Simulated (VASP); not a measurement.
# LiZn: the relaxed cell at several levels

Which functional gives the lattice of LiZn as experiment finds it, and is a dearer one worth its cost? The levels: PBEsol, LDA, PBE, r2SCAN and PBEsol + D3(BJ). LASPH is on for some levels and off for others; the table marks which. The start is a cell from a database of measured crystal structures.

Calculated with VASP 6.6.1; PBEsol; plane waves and PAW (Li_sv, Zn), in the first sound run; inputs show where later runs differ.

### 1. Starting point

Before any relaxation, the start is as follows. Symmetry: Fd-3m, No. 227, cubic system. The conventional cell has a = 6.234 Å, b = 6.234 Å, c = 6.234 Å, α = 90.00°, β = 90.00°, γ = 90.00°. Nearest to Li lie 4 Zn at 2.70 Å and 4 Li at 2.70 Å. Nearest to Zn lie 4 Zn at 2.70 Å and 4 Li at 2.70 Å. Farther neighbours are not listed.

Structure file:

```
Li Zn
1.0
     0.00000    3.11700    3.11700
     3.11700    0.00000    3.11700
     3.11700    3.11700    0.00000
Li Zn
2 2
Direct
  0.00000 0.00000 0.00000
  0.25000 0.25000 0.25000
  0.50000 0.50000 0.50000
  0.75000 0.75000 0.75000
```

### 2. Relaxation with PBEsol

The start need not lie at this functional's minimum. ISIF = 3 frees volume, shape and positions, and EDIFFG sets the threshold on forces and stress at which the search stops. PBEsol restores the gradient expansion of exchange and is tuned for the cells of solids.

INCAR reads:

```
SYSTEM = LiZn
PREC = Accurate
ENCUT = 700
EDIFF = 1E-06
NELM = 100
ISMEAR = -1
SIGMA = 0.05
LREAL = .FALSE.
ALGO = Normal
GGA = PS
NBANDS = 21
LORBIT = 11
LWAVE = .FALSE.
LCHARG = .FALSE.
KPAR = 2
IBRION = 2
NSW = 60
ISIF = 3
EDIFFG = -0.01
```

POSCAR reads:

```
LiZn
1.0
    0.0000000000      3.1170000000      3.1170000000
    3.1170000000      0.0000000000      3.1170000000
    3.1170000000      3.1170000000      0.0000000000
Li Zn
2 2
Direct
    0.0000000000      0.0000000000      0.0000000000
    0.2500000000      0.2500000000      0.2500000000
    0.5000000000      0.5000000000      0.5000000000
    0.7500000000      0.7500000000      0.7500000000
```

KPOINTS reads:

```
Automatic mesh
0
Gamma
6 6 6
0 0 0
```

PAW data sets: Li_sv and Zn (PBE family, release 64).

Run with:

```bash
> mpirun -np 2 vasp_std
```

The log of the run:

```text
[banner, memory and clock lines left out]
running    2 mpi-ranks, on    1 nodes
 distrk:  each k-point on    1 cores,    2 groups
 distr:  one band on    1 cores,    1 groups

 POSCAR found type information on POSCAR LiZn
 POSCAR found :  2 types and       4 ions
|                                                                             |
|               ----> ADVICE to this user running VASP <----                  |
|                                                                             |
|     You enforced a specific xc type in the INCAR file but a different       |
|     [... a line on the potential file left out ...]
|     I HOPE YOU KNOW WHAT YOU ARE DOING!                                     |
|                                                                             |

 LDA part: xc-table for (Slater+PW92), standard interpolation
 POSCAR, INCAR and KPOINTS ok, starting setup
 FFT: planning ... GRIDC
 FFT: planning ... GRID_SOFT
 FFT: planning ... GRID
 WAVECAR not read
 entering main loop
       N       E                     dE             d eps       ncg     rms          rms(c)
DAV:   1     0.162403129447E+03    0.16240E+03   -0.16440E+04   672   0.224E+03
DAV:   2     0.304219342874E+01   -0.15936E+03   -0.15475E+03   672   0.382E+02
DAV:   3    -0.773805859630E+01   -0.10780E+02   -0.10667E+02  1046   0.884E+01
DAV:   4    -0.847379430502E+01   -0.73574E+00   -0.71864E+00   929   0.152E+01
DAV:   5    -0.848640389432E+01   -0.12610E-01   -0.12608E-01   868   0.259E+00    0.421E+00
DAV:   6    -0.789454562039E+01    0.59186E+00   -0.35913E+00   800   0.329E+01    0.272E+00
DAV:   7    -0.785268482587E+01    0.41861E-01   -0.27597E-01   768   0.780E+00    0.989E-01
DAV:   8    -0.783968224885E+01    0.13003E-01   -0.16526E-02   798   0.124E+00    0.176E-01
DAV:   9    -0.783889393504E+01    0.78831E-03   -0.18651E-03  1007   0.555E-01    0.506E-02
DAV:  10    -0.783886128901E+01    0.32646E-04   -0.21448E-04   795   0.108E-01    0.116E-02
DAV:  11    -0.783885840058E+01    0.28884E-05   -0.27409E-05  1033   0.680E-02    0.644E-03
DAV:  12    -0.783885770927E+01    0.69132E-06   -0.11594E-06   598   0.812E-03
   1 F= -.78388577E+01 E0= -.78288051E+01  d E =-.783886E+01
 curvature:   0.00 expect dE= 0.000E+00 dE for cont linesearch  0.000E+00
 trial: gam= 0.00000 g(F)=  0.445E-47 g(S)=  0.579E-01 ort = 0.000E+00 (trialstep = 0.100E+01)
 search vector abs. value=  0.579E-01
 bond charge predicted
       N       E                     dE             d eps       ncg     rms          rms(c)
DAV:   1    -0.875224099241E+01   -0.91338E+00   -0.92487E+00   807   0.443E+01    0.690E+00
DAV:   2    -0.799959551337E+01    0.75265E+00   -0.44468E+00   762   0.395E+01    0.223E+00
DAV:   3    -0.791278068138E+01    0.86815E-01   -0.25534E-01   783   0.792E+00    0.123E+00
DAV:   4    -0.788162291309E+01    0.31158E-01   -0.18792E-02   949   0.132E+00    0.179E-01
DAV:   5    -0.788119103381E+01    0.43188E-03   -0.21356E-03   888   0.563E-01    0.640E-02
DAV:   6    -0.788113430099E+01    0.56733E-04   -0.45872E-04   951   0.235E-01    0.162E-02
DAV:   7    -0.788113467961E+01   -0.37862E-06   -0.12162E-04   760   0.129E-01    0.104E-02
DAV:   8    -0.788113497386E+01   -0.29425E-06   -0.30089E-06   775   0.169E-02
   2 F= -.78811350E+01 E0= -.78703901E+01  d E =-.422773E-01
[...]
3 F= -.78910626E+01 E0= -.78799750E+01  d E =-.522048E-01
 curvature:  -0.84 expect dE=-0.511E-03 dE for cont linesearch -0.511E-03
 ZBRENT: extrapolating
 opt :   1.7778  next Energy=    -7.891619 (dE=-0.528E-01)
 bond charge predicted
       N       E                     dE             d eps       ncg     rms          rms(c)
DAV:   1    -0.792178294630E+01   -0.30721E-01   -0.33307E-01   792   0.893E+00    0.126E+00
DAV:   2    -0.789536044960E+01    0.26422E-01   -0.12692E-01   757   0.650E+00    0.409E-01
DAV:   3    -0.789275953601E+01    0.26009E-02   -0.42275E-03   804   0.102E+00    0.231E-01
DAV:   4    -0.789164516331E+01    0.11144E-02   -0.50383E-04  1052   0.255E-01    0.145E-02
DAV:   5    -0.789164741209E+01   -0.22488E-05   -0.46986E-05   800   0.514E-02    0.106E-02
DAV:   6    -0.789164293150E+01    0.44806E-05   -0.87037E-06  1025   0.302E-02    0.462E-03
DAV:   7    -0.789164250098E+01    0.43052E-06   -0.14645E-06   584   0.143E-02
   4 F= -.78916425E+01 E0= -.78804644E+01  d E =-.527848E-01
 curvature:  -0.91 expect dE=-0.680E-05 dE for cont linesearch -0.680E-05
 trial: gam= 0.00000 g(F)=  0.161E-47 g(S)=  0.748E-05 ort =-0.658E-03 (trialstep = 0.116E+01)
 search vector abs. value=  0.748E-05
 reached required accuracy - stopping structural energy minimisation
```

The job ended after 50 s (2 MPI ranks of AMD EPYC 7R43, shared host; peak memory 0.44 GiB).

Lines that name or quote the potential files are left out of all logs, and their timing lines are given in words.

Parts of OUTCAR (step 2):

```text
ion  position               nearest neighbor table
   1  0.000  0.000  0.000-   4 2.70   4 2.70   4 2.70   4 2.70
   2  0.250  0.250  0.250-   3 2.70   3 2.70   3 2.70   3 2.70
   3  0.500  0.500  0.500-   2 2.70   2 2.70   2 2.70   4 2.70   4 2.70   4 2.70   4 2.70   2 2.70

  LATTYP: Found a face centered cubic cell.
 ALAT       =     6.2340000000

 Subroutine GETGRP returns: Found 48 space group operations
 (whereof 24 operations were pure point group operations)

The static configuration has the point symmetry T_d .
 The point group associated with its full space group is O_h .

 Found     16 irreducible k-points:

   k-points           NKPTS =     16   k-points in BZ     NKDIM =     16   number of bands    NBANDS=     21

   dimension x,y,z NGX =    40 NGY =   40 NGZ =   40
   dimension x,y,z NGXF=    80 NGYF=   80 NGZF=   80

   ENCUT  =  700.0 eV  51.45 Ry    7.17 a.u.   9.51  9.51  9.51*2*pi/ulx,y,z

   NELECT =      30.0000    total number of electrons

 k-points in reciprocal lattice and weights: Automatic mesh
   0.00000000  0.00000000  0.00000000       0.005
   0.16666667  0.00000000  0.00000000       0.037
   0.33333333  0.00000000  0.00000000       0.037
   0.50000000  0.00000000  0.00000000       0.019
   0.16666667  0.16666667  0.00000000       0.028
   0.33333333  0.16666667  0.00000000       0.111
   0.50000000  0.16666667  0.00000000       0.111
  -0.33333333  0.16666667  0.00000000       0.111
  -0.16666667  0.16666667  0.00000000       0.056
[...]
-0.33333333  0.33333333  0.16666667       0.111
  -0.33333333  0.50000000  0.16666667       0.056

 average (electrostatic) potential at core
       1 -62.2649       2 -62.2649       3 -36.9958       4 -36.9958

 E-fermi :   2.2138

 k-point     1 :       0.0000    0.0000    0.0000
  band No.  band energies     occupation
    ...
      9      -4.6884      2.00000
     10      -4.6884      2.00000
     11      -4.6884      2.00000
     12      -4.4702      2.00000
     13      -4.4702      2.00000
     14       5.7972      0.00000
     15       5.7972      0.00000
     16       5.7972      0.00000
     17       5.9188      0.00000
     18       5.9188      0.00000
    ...

 k-point     2 :       0.1667    0.0000    0.0000
  band No.  band energies     occupation
    ...
      9      -4.6909      2.00000
     10      -4.6909      2.00000
     11      -4.6473      2.00000
     12      -4.4694      2.00000
     13      -4.4694      2.00000
     14       2.6929      0.00014
     15       4.7135      0.00000
     16       4.7135      0.00000
     17       6.6243      0.00000
     18       7.1540      0.00000
    ...

 k-point     3 :       0.3333    0.0000    0.0000
  band No.  band energies     occupation
    ...
     10      -4.6569      2.00000
     11      -4.4794      2.00000
     12      -4.4794      2.00000
     13      -4.1429      2.00000
     14      -0.0552      2.00000
     15       4.1634      0.00000
     16       4.1634      0.00000
     17       5.9895      0.00000
     18       5.9895      0.00000
     19       6.2126      0.00000
    ...

  Total        0.0143784      0.0143784      0.0143784      0.0000000      0.0000000      0.0000000
  in kB        0.4130668      0.4130668      0.4130668      0.0000000      0.0000000      0.0000000
  external PRESSURE =       0.4130668 kB  Pullay stress =       0.0000000 kB

  energy-cutoff  :      700.00
  volume of cell :       55.77
      direct lattice vectors                 reciprocal lattice vectors
    -0.000000000  3.032428335  3.032428335    -0.164884358  0.164884358  0.164884358
     3.032428335  0.000000000  3.032428335     0.164884358 -0.164884358  0.164884358
     3.032428335  3.032428335 -0.000000000     0.164884358  0.164884358 -0.164884358

 POSITION                                       TOTAL-FORCE (eV/Angst)
 -----------------------------------------------------------------------------------
      3.03243      3.03243     -0.00000        -0.000000     -0.000000     -0.000000
      1.51621      1.51621      1.51621         0.000000      0.000000      0.000000
      3.03243      3.03243      3.03243         0.000000     -0.000000     -0.000000
      4.54864      4.54864      4.54864        -0.000000      0.000000      0.000000
 -----------------------------------------------------------------------------------
    total drift:                               -0.000000     -0.000000      0.000000

  FREE ENERGIE OF THE ION-ELECTRON SYSTEM (eV)
  ---------------------------------------------------
  free  energy   TOTEN  =        -7.8916425010 eV

  energy  without entropy=       -7.8692863242  energy(sigma->0) =       -7.88046441

 reached required accuracy - stopping structural energy minimisation

 total charge
# of ion       s       p       d       tot
------------------------------------------
    1        2.033   0.078   0.000   2.112
    2        2.033   0.078   0.000   2.112
    3        0.647   0.463   9.689  10.798
    4        0.647   0.463   9.689  10.798
--------------------------------------------------
tot          5.360   1.082  19.377  25.819

[... 3 further parts left out ...]
```

CONTCAR:

```
LiZn
   1.00000000000000
    -0.0000000000000000    3.0324283347552985    3.0324283347552985
     3.0324283347552985    0.0000000000000000    3.0324283347552985
     3.0324283347552985    3.0324283347552985   -0.0000000000000000
  Li              Zn
     2     2
Direct
     0.0000000000000000    0.0000000000000000    1.0000000000000000
     0.2500000000000000    0.2500000000000000    0.2500000000000000
     0.5000000000000000    0.5000000000000000    0.5000000000000000
     0.7500000000000000    0.7500000000000000    0.7500000000000000
```

The k-mesh is coarse for a metal. The PAW data sets were made with PBE, which is usual practice but a small mismatch for other functionals. The run keeps the 48 symmetry operations of its start, so it cannot find a distortion of lower symmetry.

The steps of the relaxation:

```tsv
step	energy less that of the first step (eV)	largest force (eV/Å)	pressure (GPa)	volume (Å³)
1	0.0000	0.0000	-3.35	60.57
2	-0.0423	0.0000	-1.50	57.84
3	-0.0522	0.0000	-0.37	56.26
4	-0.0528	0.0000	0.04	55.77
```

```tsv
conventional cell, symmetrised	before	after	change
a (Å)	6.234	6.065	-2.7 %
b (Å)	6.234	6.065	-2.7 %
c (Å)	6.234	6.065	-2.7 %
volume (Å³/atom)	15.14	13.94	-7.9 %
```

The relaxed structure:

```xyz
4
Lattice="0.0000 3.0324 3.0324 3.0324 0.0000 3.0324 3.0324 3.0324 0.0000" Properties=species:S:1:pos:R:3 pbc="T T T"
Li    0.0000    0.0000    0.0000
Li    1.5162    1.5162    1.5162
Zn    3.0324    3.0324    3.0324
Zn    4.5486    4.5486    4.5486
```

Numbers from this step:

- electrons: 30
- bands: 21
- irreducible k-points: 16
- symmetry operations: 48
- free energy (TOTEN): -7.892 eV
- energy at zero smearing: -7.880 eV
- Fermi energy: 2.214 eV
- pressure: 0.04131 GPa
- metallic: yes
- SCF cycles over all ionic steps: 35

It ends with forces that vanish by symmetry and a pressure of 0.04 GPa. The volume lies -7.9 % from that of the database's start, which holds the thermal and zero-point expansion of its experiment. The conventional cell has a = 6.065 Å.

(Continued in part 2 of 3.)

[Lines on the potential files, build, host, timing and source positions are cut from VASP's logs without a mark.]

[Logs are printed without paths, hosts, clocks, repeated set-up lines and the standing remarks that a program may print on its own settings, such as how far it seeks lower states.]

[Hosts, paths, dates, database ids (printed as entryN), source tags and the programs' standing remarks are cut or masked in the printed files.]

[A measured line is paired with the nearest computed mode of its activity, which favours agreement.]

[In band tables of VASP the shares of atoms and orbitals are scaled to a sum of 1 inside the atoms' spheres.]
